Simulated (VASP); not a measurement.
# Lattice of TiSi2 (Zhiqinite) across functionals and dispersion corrections, part 2 of 3

How close do the usual functionals, with and without dispersion, come to the cell of TiSi2 (Zhiqinite)? The start is a cell from a database of measured crystal structures.

VASP 6.6.1, plane waves and PAW; the level of theory is named at each step.

Still holding for the runs below: The k-mesh is coarse for a metal.

So far. Step 2 (Relaxation with LDA): It ends with a largest force of 0.001 eV/Å and a pressure of 0.01 GPa. The volume lies -2.7 % from that of the database's start, which holds the thermal and zero-point expansion of its experiment. The conventional cell has a = 4.742, b = 8.156 and c = 8.429 Å.

The database entry behind the starting cell is an old determination (1939), so it need not match the best structure at ambient conditions.

### 3. Relaxation with PBEsol

This step: PBEsol; plane waves and PAW (Ti_sv, Si) (VASP 6.6.1).

PBEsol restores the gradient expansion of exchange and is tuned for the cells of solids.

INCAR

```
SYSTEM = TiSi2
PREC = Accurate
ENCUT = 520
EDIFF = 1E-06
NELM = 100
ISMEAR = -1
SIGMA = 0.05
LREAL = .FALSE.
ALGO = Normal
GGA = PS
NBANDS = 26
LASPH = .TRUE.
LORBIT = 11
LWAVE = .FALSE.
LCHARG = .FALSE.
KPAR = 4
IBRION = 2
NSW = 60
ISIF = 3
EDIFFG = -0.01
```

POSCAR

```
TiSi2
1.0
    0.0000000000      4.1180000000      4.2615000000
    2.3865000000      0.0000000000      4.2615000000
    2.3865000000      4.1180000000      0.0000000000
Ti Si
2 4
Direct
    0.7500000000      0.7500000000      0.7500000000
    0.5000000000      0.5000000000      0.5000000000
    0.0830000000      0.4170000000      0.0830000000
    0.4170000000      0.0830000000      0.4170000000
    0.1670000000      0.8330000000      0.1670000000
    0.8330000000      0.1670000000      0.8330000000
```

KPOINTS

```
Automatic mesh
0
Gamma
6 6 6
0 0 0
```

Potentials, in the order of the species: Ti_sv and Si (PBE family, release 64).

Run with:

```
$ mpirun -np 4 vasp_std
```

The program printed:

```text
[banner, memory and clock lines left out]
running    4 mpi-ranks, on    1 nodes
 distrk:  each k-point on    1 cores,    4 groups
 distr:  one band on    1 cores,    1 groups

 POSCAR found type information on POSCAR TiSi
 POSCAR found :  2 types and       6 ions
 [... a notice as in an earlier step ...]

 LDA part: xc-table for (Slater+PW92), standard interpolation
 POSCAR, INCAR and KPOINTS ok, starting setup
 FFT: planning ... GRIDC
 FFT: planning ... GRID_SOFT
 FFT: planning ... GRID
 WAVECAR not read
 entering main loop
       N       E                     dE             d eps       ncg     rms          rms(c)
DAV:   1     0.386798565382E+03    0.38680E+03   -0.19182E+04  2392   0.164E+03
DAV:   2     0.153113745038E+01   -0.38527E+03   -0.37869E+03  2396   0.466E+02
DAV:   3    -0.438618121401E+02   -0.45393E+02   -0.44411E+02  4158   0.131E+02
DAV:   4    -0.471806483571E+02   -0.33188E+01   -0.33061E+01  3352   0.329E+01
DAV:   5    -0.473871166555E+02   -0.20647E+00   -0.20642E+00  3724   0.697E+00    0.194E+01
DAV:   6    -0.443071338136E+02    0.30800E+01   -0.37864E+01  3480   0.453E+01    0.676E+00
DAV:   7    -0.437833440665E+02    0.52379E+00   -0.71744E+00  3266   0.196E+01    0.515E+00
DAV:   8    -0.437065159617E+02    0.76828E-01   -0.75600E-01  3326   0.688E+00    0.100E+00
DAV:   9    -0.436997023337E+02    0.68136E-02   -0.11679E-01  3400   0.289E+00    0.497E-01
DAV:  10    -0.437002628949E+02   -0.56056E-03   -0.43014E-03  3140   0.537E-01    0.177E-01
DAV:  11    -0.437002518581E+02    0.11037E-04   -0.27685E-03  3870   0.393E-01    0.117E-01
DAV:  12    -0.437002105110E+02    0.41347E-04   -0.76082E-04  3444   0.215E-01    0.174E-02
DAV:  13    -0.437002062565E+02    0.42545E-05   -0.53691E-05  3296   0.651E-02    0.139E-02
DAV:  14    -0.437002053433E+02    0.91321E-06   -0.34410E-06  3052   0.157E-02
   1 F= -.43700205E+02 E0= -.43693009E+02  d E =-.437002E+02
 curvature:   0.00 expect dE= 0.000E+00 dE for cont linesearch  0.000E+00
 trial: gam= 0.00000 g(F)=  0.376E-02 g(S)=  0.211E-01 ort = 0.000E+00 (trialstep = 0.100E+01)
 search vector abs. value=  0.249E-01
 bond charge predicted
       N       E                     dE             d eps       ncg     rms          rms(c)
DAV:   1    -0.438766127753E+02   -0.17641E+00   -0.41228E+00  3760   0.225E+01    0.379E+00
DAV:   2    -0.437356139045E+02    0.14100E+00   -0.16578E+00  3642   0.110E+01    0.108E+00
DAV:   3    -0.437027743158E+02    0.32840E-01   -0.26935E-01  3322   0.351E+00    0.511E-01
DAV:   4    -0.437011001049E+02    0.16742E-02   -0.36728E-02  3994   0.133E+00    0.237E-01
DAV:   5    -0.437028838082E+02   -0.17837E-02   -0.44106E-03  3332   0.454E-01    0.100E-01
DAV:   6    -0.437039760528E+02   -0.10922E-02   -0.29077E-03  3668   0.191E-01    0.654E-02
DAV:   7    -0.437040693208E+02   -0.93268E-04   -0.24153E-04  3556   0.977E-02    0.121E-02
DAV:   8    -0.437040687041E+02    0.61669E-06   -0.15717E-05  3198   0.249E-02    0.139E-02
DAV:   9    -0.437040719861E+02   -0.32820E-05   -0.69946E-06  3156   0.207E-02    0.355E-03
DAV:  10    -0.437040720444E+02   -0.58276E-07   -0.57718E-07  1722   0.518E-03
   2 F= -.43704072E+02 E0= -.43697203E+02  d E =-.386670E-02
[... from here on, the cycles between the ionic steps are left out ...]
   3 F= -.43707719E+02 E0= -.43700720E+02  d E =-.751360E-02
   4 F= -.43710030E+02 E0= -.43702998E+02  d E =-.231112E-02
   5 F= -.43710688E+02 E0= -.43703609E+02  d E =-.296907E-02
   6 F= -.43711602E+02 E0= -.43704397E+02  d E =-.913873E-03
   7 F= -.43711603E+02 E0= -.43704403E+02  d E =-.914544E-03
   8 F= -.43711603E+02 E0= -.43704402E+02  d E =-.914775E-03
   9 F= -.43711613E+02 E0= -.43704413E+02  d E =-.104315E-04
 trial-energy change:   -0.000010  1 .order   -0.000015   -0.000093    0.000063
 step:   0.6025(harm=  0.6516)  dis= 0.00009  next Energy=   -43.711628 (dE=-0.250E-04)
 bond charge predicted
       N       E                     dE             d eps       ncg     rms          rms(c)
DAV:   1    -0.437117518279E+02   -0.13902E-03   -0.32037E-03  3546   0.638E-01    0.997E-02
DAV:   2    -0.437116535530E+02    0.98275E-04   -0.11552E-03  3628   0.295E-01    0.304E-02
DAV:   3    -0.437116293852E+02    0.24168E-04   -0.19277E-04  3514   0.914E-02    0.144E-02
DAV:   4    -0.437116269186E+02    0.24666E-05   -0.25223E-05  4096   0.356E-02    0.624E-03
DAV:   5    -0.437116275050E+02   -0.58642E-06   -0.30173E-06  2402   0.116E-02
  10 F= -.43711628E+02 E0= -.43704427E+02  d E =-.247203E-04
 curvature:  -0.32 expect dE=-0.448E-05 dE for cont linesearch -0.934E-06
 trial: gam= 0.00000 g(F)=  0.724E-06 g(S)=  0.132E-04 ort =-0.158E-04 (trialstep = 0.994E+00)
 search vector abs. value=  0.139E-04
 reached required accuracy - stopping structural energy minimisation
```

The job ended after 1.8 min (4 MPI ranks of Intel Xeon 6975P-C (Granite Rapids), shared host; peak memory 1.2 GiB).

OUTCAR, selected parts (step 3):

```text
 Found     46 irreducible k-points:

   NELECT =      40.0000    total number of electrons

 E-fermi :  10.3145

 k-point     1 :       0.0000    0.0000    0.0000
  band No.  band energies     occupation
    ...
     17       7.9742      2.00000
     18       8.2341      2.00000
     19       8.4888      2.00000
     20       8.8353      2.00000
     21       9.3112      2.00000
     22      12.3407      0.00000
     23      13.4303      0.00000
     24      13.7001      0.00000
     25      13.7005      0.00000
     26      13.7607      0.00000

 k-point     2 :       0.1667    0.0000    0.0000
  band No.  band energies     occupation
    ...
     17       8.1765      2.00000
     18       8.2947      2.00000
     19       8.9634      2.00000
     20       9.1179      2.00000
     21       9.3777      2.00000
     22      12.0493      0.00000
     23      13.1830      0.00000
     24      13.2705      0.00000
     25      13.4438      0.00000
     26      13.5887      0.00000

  Total        0.0165255      0.0110337      0.0352898      0.0000000      0.0000000      0.0000000
  in kB        0.3195759      0.2133740      0.6824470      0.0000000      0.0000000      0.0000000
  external PRESSURE =       0.4051323 kB  Pullay stress =       0.0000000 kB

  energy-cutoff  :      520.00
  volume of cell :       82.85
      direct lattice vectors                 reciprocal lattice vectors
     0.000000000  4.099019478  4.240053087    -0.209778042  0.121980391  0.117923052
     2.383471575  0.000000000  4.240053087     0.209778042 -0.121980391  0.117923052
     2.383471575  4.099019478  0.000000000     0.209778042  0.121980391 -0.117923052

 POSITION                                       TOTAL-FORCE (eV/Angst)
 -----------------------------------------------------------------------------------
      3.57521      6.14853      6.36008         0.000000      0.000000      0.000000
      2.38347      4.09902      4.24005        -0.000000      0.000000     -0.000000
      1.19174      0.70105      2.12003         0.000000     -0.001937     -0.000000
      1.19174      3.39797      2.12003         0.000000      0.001937     -0.000000
      2.38347      1.34846      4.24005        -0.000000      0.001937      0.000000
      2.38347      6.84958      4.24005        -0.000000     -0.001937      0.000000
 -----------------------------------------------------------------------------------
    total drift:                                0.000000     -0.000000      0.000000

  FREE ENERGIE OF THE ION-ELECTRON SYSTEM (eV)
  ---------------------------------------------------
  free  energy   TOTEN  =       -43.7116275050 eV

  energy  without entropy=      -43.6972256210  energy(sigma->0) =      -43.70442656

 total charge
# of ion       s       p       d       tot
------------------------------------------
    1        2.179   6.174   2.088  10.440
    2        2.179   6.174   2.088  10.440
    3        0.770   0.867   0.000   1.638
    4        0.770   0.867   0.000   1.638
    5        0.770   0.867   0.000   1.638
    6        0.770   0.867   0.000   1.638
--------------------------------------------------
tot          7.439  15.816   4.175  27.431

[... 9 parts as in an earlier step ...]

[... 5 further parts left out ...]
```

The PAW data sets were made with PBE, which is usual practice but a small mismatch for other functionals.

The steps of the relaxation:

```tsv
step	energy less that of the first step (eV)	largest force (eV/Å)	pressure (GPa)	volume (Å³)
1	0.0000	0.1396	-1.64	83.76
2	-0.0039	0.0887	1.65	82.04
3	-0.0075	0.1103	0.30	82.74
4	-0.0098	0.0707	0.17	82.78
5	-0.0105	0.0312	0.06	82.81
6	-0.0114	0.0041	-0.07	82.91
7	-0.0114	0.0023	-0.08	82.90
8	-0.0114	0.0028	-0.09	82.90
9	-0.0114	0.0011	0.08	82.81
10	-0.0114	0.0019	0.04	82.85
```

```tsv
conventional cell, symmetrised	before	after	change
a (Å)	4.773	4.767	-0.1 %
b (Å)	8.236	8.198	-0.5 %
c (Å)	8.523	8.480	-0.5 %
volume (Å³/atom)	13.96	13.81	-1.1 %
```

The atoms that moved most (Å, as changes of fractional coordinates times the final cell):

```tsv
atom	dx	dy	dz	length
Si4	0.000	-0.021	0.000	0.021
Si5	0.000	-0.021	0.000	0.021
Si6	0.000	0.021	0.000	0.021
Si3	0.000	0.021	0.000	0.021
```

The relaxed structure:

```
Ti Si
1.0
     0.00000    4.09902    4.24005
     2.38347    0.00000    4.24005
     2.38347    4.09902    0.00000
Ti Si
2 4
Direct
  0.75000 0.75000 0.75000
  0.50000 0.50000 0.50000
  0.08551 0.41449 0.08551
  0.41449 0.08551 0.41449
  0.16449 0.83551 0.16449
  0.83551 0.16449 0.83551
```

Numbers from this step:

```
free energy (TOTEN)             : -43.71 eV
energy at zero smearing         : -43.70 eV
Fermi energy                    : 10.31 eV
pressure                        : 0.04051 GPa
SCF cycles over all ionic steps : 66
```

It ends at 13.81 Å³/atom, -1.1 % from the start, with 0.04 GPa left. The conventional cell has a = 4.767, b = 8.198 and c = 8.480 Å.

### 4. Relaxation with PBE

This step: PBE; plane waves and PAW (Ti_sv, Si) (VASP 6.6.1).

PBE, the usual starting point, adds the gradient of the density.

Changes to INCAR since step 3:

```diff
@@ -9,3 +9,3 @@
 ALGO = Normal
-GGA = PS
+GGA = PE
 NBANDS = 26
```

POSCAR is that of step 3.

KPOINTS is that of step 3.

Run with:

```
$ mpirun -np 4 vasp_std
```

The program printed:

```text
[banner, memory and clock lines left out]
running    4 mpi-ranks, on    1 nodes
[...]
LDA part: xc-table for (Slater+PW92), standard interpolation
 POSCAR, INCAR and KPOINTS ok, starting setup
[...]
entering main loop
       N       E                     dE             d eps       ncg     rms          rms(c)
DAV:   1     0.390452118033E+03    0.39045E+03   -0.19212E+04  2392   0.164E+03
DAV:   2     0.498791795778E+01   -0.38546E+03   -0.37884E+03  2398   0.466E+02
DAV:   3    -0.406641634430E+02   -0.45652E+02   -0.44695E+02  4152   0.131E+02
DAV:   4    -0.440436444215E+02   -0.33795E+01   -0.33669E+01  3376   0.331E+01
[...]
DAV:  12    -0.407161542498E+02    0.42238E-04   -0.70599E-04  3464   0.204E-01    0.149E-02
DAV:  13    -0.407161509416E+02    0.33082E-05   -0.36789E-05  3270   0.543E-02    0.136E-02
DAV:  14    -0.407161500086E+02    0.93294E-06   -0.29821E-06  2970   0.153E-02
   1 F= -.40716150E+02 E0= -.40708909E+02  d E =-.407162E+02
[... from here on, the cycles between the ionic steps are left out ...]
   2 F= -.40725406E+02 E0= -.40717929E+02  d E =-.925643E-02
   3 F= -.40729330E+02 E0= -.40721939E+02  d E =-.131800E-01
   4 F= -.40732328E+02 E0= -.40724936E+02  d E =-.299789E-02
   5 F= -.40732589E+02 E0= -.40725192E+02  d E =-.325885E-02
   6 F= -.40734531E+02 E0= -.40727009E+02  d E =-.194221E-02
   7 F= -.40734769E+02 E0= -.40727188E+02  d E =-.217980E-02
   8 F= -.40734858E+02 E0= -.40727235E+02  d E =-.894885E-04
 trial-energy change:   -0.000089  1 .order   -0.000080   -0.000225    0.000065
 step:   0.8872(harm=  0.8545)  dis= 0.00060  next Energy=   -40.734864 (dE=-0.957E-04)
 reached required accuracy - stopping structural energy minimisation
```

Run time: 96 s. Hardware: 4 MPI ranks; peak memory 1.2 GiB.

OUTCAR, selected parts (step 4):

```text
  Total        0.0388315     -0.0257856      0.0073509      0.0000000      0.0000000      0.0000000
  in kB        0.7313116     -0.4856184      0.1384390      0.0000000      0.0000000      0.0000000
  external PRESSURE =       0.1280440 kB  Pullay stress =       0.0000000 kB

 POSITION                                       TOTAL-FORCE (eV/Angst)
 -----------------------------------------------------------------------------------
      3.60740      6.21269      6.40562        -0.000000      0.000000     -0.000000
      2.40494      4.14179      4.27042         0.000000      0.000000      0.000000
      1.20247      0.71334      2.13521         0.000000     -0.000996     -0.000000
      1.20247      3.42845      2.13521         0.000000      0.000996     -0.000000
      2.40494      1.35755      4.27042        -0.000000      0.000996     -0.000000
      2.40494      6.92603      4.27042        -0.000000     -0.000996     -0.000000
 -----------------------------------------------------------------------------------
    total drift:                               -0.000000     -0.000000     -0.000000

  FREE ENERGIE OF THE ION-ELECTRON SYSTEM (eV)
  ---------------------------------------------------
  free  energy   TOTEN  =       -40.7348580937 eV

  energy  without entropy=      -40.7196122673  energy(sigma->0) =      -40.72723518

[... 2 parts as in an earlier step ...]

[... 2 further parts left out ...]
[key lines of the parts left out:]
E-fermi :  10.0818
```

Step by step:

```tsv
step	energy less that of the first step (eV)	largest force (eV/Å)	pressure (GPa)	volume (Å³)
1	0.0000	0.1690	2.23	83.76
2	-0.0093	0.1029	-1.75	86.14
3	-0.0132	0.1254	-0.39	85.28
4	-0.0162	0.0801	-0.08	85.16
5	-0.0164	0.0626	0.04	85.12
6	-0.0184	0.0227	0.00	85.08
7	-0.0186	0.0024	0.01	85.07
8	-0.0187	0.0010	0.01	85.07
```

```tsv
conventional cell, symmetrised	before	after	change
a (Å)	4.773	4.810	+0.8 %
b (Å)	8.236	8.284	+0.6 %
c (Å)	8.523	8.541	+0.2 %
volume (Å³/atom)	13.96	14.18	+1.6 %
```

The atoms that moved most (Å, as changes of fractional coordinates times the final cell):

```tsv
atom	dx	dy	dz	length
Si5	0.000	-0.026	0.000	0.026
Si4	0.000	-0.026	0.000	0.026
Si6	0.000	0.026	0.000	0.026
Si3	0.000	0.026	0.000	0.026
```

The relaxed structure:

```
Ti Si
1.0
     0.00000    4.14179    4.27042
     2.40494    0.00000    4.27042
     2.40494    4.14179    0.00000
Ti Si
2 4
Direct
  0.75000 0.75000 0.75000
  0.50000 0.50000 0.50000
  0.08612 0.41388 0.08612
  0.41388 0.08612 0.41388
  0.16388 0.83612 0.16388
  0.83612 0.16388 0.83612
```

It ends at 14.18 Å³/atom, +1.6 % from the start, with 0.01 GPa left. The conventional cell has a = 4.810, b = 8.284 and c = 8.541 Å.

### 5. Relaxation with r2SCAN

This step: r2SCAN; plane waves and PAW (Ti_sv, Si) (VASP 6.6.1).

r2SCAN adds the kinetic-energy density, costs more than a GGA and is run with LASPH.

Changes to INCAR since step 4:

```diff
@@ -9,5 +9,5 @@
 ALGO = Normal
-GGA = PE
+METAGGA = R2SCAN
+LASPH = .TRUE.
 NBANDS = 26
-LASPH = .TRUE.
 LORBIT = 11
```

POSCAR is that of step 4.

KPOINTS is that of step 4.

Run with:

```
$ mpirun -np 4 vasp_std
```

The program printed:

```text
[banner, memory and clock lines left out]
running    4 mpi-ranks, on    1 nodes
[...]
[... a notice as in an earlier step ...]

 LDA part: xc-table for (None), standard interpolation
 POSCAR, INCAR and KPOINTS ok, starting setup
[...]
entering main loop
       N       E                     dE             d eps       ncg     rms          rms(c)
DAV:   1     0.379129064544E+03    0.37913E+03   -0.19833E+04  2392   0.169E+03
DAV:   2    -0.227245908240E+02   -0.40185E+03   -0.39513E+03  2396   0.484E+02
DAV:   3    -0.710716420192E+02   -0.48347E+02   -0.47315E+02  4268   0.137E+02
DAV:   4    -0.748621293890E+02   -0.37905E+01   -0.37731E+01  3336   0.356E+01
[...]
DAV:  13    -0.641335527769E+02   -0.41318E-05   -0.15889E-05  3494   0.249E-02    0.630E-03
DAV:  14    -0.641335542336E+02   -0.14567E-05   -0.28521E-06  2780   0.119E-02    0.216E-03
DAV:  15    -0.641335546541E+02   -0.42048E-06   -0.40303E-07  1718   0.522E-03
   1 F= -.64133555E+02 E0= -.64126630E+02  d E =-.641336E+02
[... from here on, the cycles between the ionic steps are left out ...]
   2 F= -.64142269E+02 E0= -.64135333E+02  d E =-.871461E-02
   3 F= -.64142326E+02 E0= -.64135386E+02  d E =-.877115E-02
   4 F= -.64146529E+02 E0= -.64139483E+02  d E =-.420282E-02
   5 F= -.64147345E+02 E0= -.64140241E+02  d E =-.501939E-02
   6 F= -.64147650E+02 E0= -.64140537E+02  d E =-.304558E-03
   7 F= -.64148316E+02 E0= -.64141200E+02  d E =-.970802E-03
   8 F= -.64148354E+02 E0= -.64141211E+02  d E =-.382036E-04
 trial-energy change:   -0.000038  1 .order   -0.000041   -0.000128    0.000046
 step:   0.7782(harm=  0.7782)  dis= 0.00018  next Energy=   -64.148363 (dE=-0.468E-04)
 reached required accuracy - stopping structural energy minimisation
```

It took 4.9 min on 4 MPI ranks; peak memory 1.2 GiB; 17 min of CPU time.

From OUTCAR (step 5):

```text
  Total        0.0045114     -0.0473577     -0.0023118      0.0000000      0.0000000      0.0000000
  in kB        0.0860208     -0.9029988     -0.0440815      0.0000000      0.0000000      0.0000000
  external PRESSURE =      -0.2870198 kB  Pullay stress =       0.0000000 kB

 POSITION                                       TOTAL-FORCE (eV/Angst)
 -----------------------------------------------------------------------------------
      3.59125      6.19187      6.37661         0.000000      0.000000      0.000000
      2.39417      4.12792      4.25108        -0.000000     -0.000000     -0.000000
      1.19708      0.71619      2.12554        -0.000000     -0.001174     -0.000000
      1.19708      3.41173      2.12554        -0.000000      0.001174     -0.000000
      2.39417      1.34777      4.25108         0.000000      0.001174      0.000000
      2.39417      6.90806      4.25108         0.000000     -0.001174      0.000000
 -----------------------------------------------------------------------------------
    total drift:                               -0.000000     -0.000000     -0.000000

  FREE ENERGIE OF THE ION-ELECTRON SYSTEM (eV)
  ---------------------------------------------------
  free  energy   TOTEN  =       -64.1483542035 eV

  energy  without entropy=      -64.1340686837  energy(sigma->0) =      -64.14121144

[... 2 parts as in an earlier step ...]

[... 2 further parts left out ...]
[key lines of the parts left out:]
E-fermi :  10.2769
```

Step by step:

```tsv
step	energy less that of the first step (eV)	largest force (eV/Å)	pressure (GPa)	volume (Å³)
1	0.0000	0.2055	0.27	83.76
2	-0.0087	0.1253	0.04	84.04
3	-0.0088	0.1188	0.02	84.07
4	-0.0130	0.0630	-0.31	84.19
5	-0.0138	0.0221	-0.53	84.28
6	-0.0141	0.0256	0.53	83.71
7	-0.0148	0.0036	0.05	83.97
8	-0.0148	0.0012	-0.03	84.03
```

```tsv
conventional cell, symmetrised	before	after	change
a (Å)	4.773	4.788	+0.3 %
b (Å)	8.236	8.256	+0.2 %
c (Å)	8.523	8.502	-0.2 %
volume (Å³/atom)	13.96	14.00	+0.3 %
```

The atoms that moved most (Å, as changes of fractional coordinates times the final cell):

```tsv
atom	dx	dy	dz	length
Si6	0.000	0.031	0.000	0.031
Si5	0.000	-0.031	0.000	0.031
Si3	0.000	0.031	0.000	0.031
Si4	0.000	-0.031	0.000	0.031
```

Final coordinates:

```
Ti Si
1.0
     0.00000    4.12792    4.25108
     2.39417    0.00000    4.25108
     2.39417    4.12792    0.00000
Ti Si
2 4
Direct
  0.75000 0.75000 0.75000
  0.50000 0.50000 0.50000
  0.08675 0.41325 0.08675
  0.41325 0.08675 0.41325
  0.16325 0.83675 0.16325
  0.83675 0.16325 0.83675
```

It ends at 14.00 Å³/atom, +0.3 % from the start, with -0.03 GPa left. The conventional cell has a = 4.788, b = 8.256 and c = 8.502 Å.

[end of part 2 of 3]

[Lines on the potential files, build, host, timing and source positions are cut from VASP's logs without a mark.]

[Logs are printed without paths, hosts, clocks, repeated set-up lines and the standing remarks that a program may print on its own settings, such as how far it seeks lower states.]

[Hosts, paths, dates, database ids (printed as entryN), source tags and the programs' standing remarks are cut or masked in the printed files.]

[A measured line is paired with the nearest computed mode of its activity, which favours agreement.]

[In band tables of VASP the shares of atoms and orbitals are scaled to a sum of 1 inside the atoms' spheres.]
